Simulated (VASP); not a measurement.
# Co, electric field gradients: which settings are enough?

Co, P6_3/mmc (no. 194), 2 atoms in the cell. LDA, electric field gradients; PAW potentials Co_GW (LDA set). VASP 6.6.1.

Wanted: Vzz within 0.5 V/Å²; asymmetry within 0.1.

POSCAR:
```
Co
1.0
    2.4719999032      0.0000000000      0.0000000000
   -1.2359999516      2.1408147143      0.0000000000
    0.0000000000      0.0000000000      4.0211440800
Co
2
Direct
    0.6666666667      0.3333333333      0.7500000000
    0.3333333333      0.6666666667      0.2500000000
```

The series start from ENCUT (eV): 300; k mesh: 18 × 18 × 10; EDIFF (eV): 1e-7; SIGMA (eV): 0.1; LREAL: no; PREC: Accurate. Each series keeps the choices made before it, and each single choice may use up half of a tolerance.

## ENCUT (eV)

| ENCUT (eV) | Vzz, largest deviation (V/Å²) | Asymmetry, largest deviation | SCF iterations | Time (s) |
|---|---|---|---|---|
| 200 | 8.77 | 0.00 | 16 | 14 |
| 250 | 0.66 | 0.01 | 15 | 20 |
| 300 | 0.02 | 0.01 | 15 | 22 |
| 350 | 0.02 | 0.00 | 15 | 29 |
| 400 | 0.00 | 0.00 | 14 | 29 |
| 500 (reference) | 0.00 | 0.00 | 14 | 41 |

Chosen: 300, the loosest value from which every tighter one stays within half of the tolerance.

## k mesh

| k mesh | Vzz, largest deviation (V/Å²) | Asymmetry, largest deviation | SCF iterations | Time (s) |
|---|---|---|---|---|
| 8 × 8 × 4 | 3.57 | 0.01 | 15 | 4.6 |
| 10 × 10 × 5 | 2.12 | 0.08 | 16 | 5.8 |
| 12 × 12 × 7 | 1.36 | 0.00 | 14 | 8.2 |
| 14 × 14 × 8 | 0.78 | 0.00 | 15 | 13 |
| 18 × 18 × 10 | 0.23 | 0.00 | 15 | 22 |
| 21 × 21 × 12 | 0.58 | 0.00 | 15 | 31 |
| 25 × 25 × 14 (reference) | 0.00 | 0.00 | 15 | 47 |

Chosen: 25 × 25 × 14; the next looser run is off by more than half of the tolerance, so convergence isn't shown beyond this value.

## EDIFF (eV)

| EDIFF (eV) | Vzz, largest deviation (V/Å²) | Asymmetry, largest deviation | SCF iterations | Time (s) |
|---|---|---|---|---|
| 0.0001 | 0.00 | 0.00 | 12 | 36 |
| 1e-5 | 0.00 | 0.00 | 14 | 42 |
| 1e-6 | 0.00 | 0.00 | 14 | 44 |
| 1e-7 | 0.00 | 0.00 | 15 | 47 |
| 1e-8 (reference) | 0.00 | 0.00 | 16 | 50 |

Chosen: 0.0001.

## SIGMA (eV)

| SIGMA (eV) | Vzz, largest deviation (V/Å²) | Asymmetry, largest deviation | SCF iterations | Time (s) |
|---|---|---|---|---|
| 0.3 | 0.22 | 0.00 | 12 | 36 |
| 0.2 | 0.20 | 0.00 | 12 | 36 |
| 0.1 | 0.25 | 0.00 | 12 | 36 |
| 0.05 (reference) | 0.00 | 0.00 | 12 | 36 |

Chosen: 0.3.

These runs use the 25 × 25 × 14 mesh, and narrower widths need denser meshes.

## LREAL

| LREAL | Vzz, largest deviation (V/Å²) | Asymmetry, largest deviation | SCF iterations | Time (s) |
|---|---|---|---|---|
| no | 0.00 | 0.00 | 12 | 36 |
| Auto | 0.00 | 0.00 | 12 | 97 |

Chosen: no; no other choice that stays within half of the tolerance saves 30 % of the time.

## PREC

| PREC | Vzz, largest deviation (V/Å²) | Asymmetry, largest deviation | SCF iterations | Time (s) |
|---|---|---|---|---|
| Accurate | 0.00 | 0.00 | 12 | 36 |
| Normal | 1.11 | 0.11 | 12 | 24 |

Chosen: Accurate.

## All choices together

| Input | Vzz, largest deviation (V/Å²) | Asymmetry, largest deviation | Time (s) |
|---|---|---|---|
| defaults, on a 14 × 14 × 8 mesh (naive) | 1.55 | 0.01 | 6.2 |
| chosen settings | 0.18 | 0.01 | 36 |
| reference settings throughout | 0.00 | 0.00 | 99 |

The chosen settings stay within the tolerance of the reference run, but the reference itself isn't shown to be converged in: k mesh.

Values of the reference run: Vzz: -2.216, -2.216 V/A^2; Asymmetry: 0.002, 0.002.

## The input

INCAR:
```
ALGO = Normal ; EDIFF = 1E-4
ENCUT = 300 ; GGA = CA
ISMEAR = 1 ; ISPIN = 2
KPAR = 2 ; LASPH = T
LCHARG = F ; LEFG = T
LMAXMIX = 4 ; LORBIT = 11
LREAL = F ; LWAVE = F
MAGMOM = 2 2 ; NELM = 120
PREC = Accurate ; QUAD_EFG = 420
SIGMA = 0.3
```

KPOINTS:
```
Automatic mesh
0
Gamma
  25 25 14
  0 0 0
```

Commands:
```
cat potpaw_LDA.64/Co_GW/POTCAR > POTCAR
mpirun -np 2 vasp_std > vasp.out
```

The chosen input took VASP 6.6.1 36 s on 2 cores (AMD EPYC 9R45 (Zen 5)), a shared host.
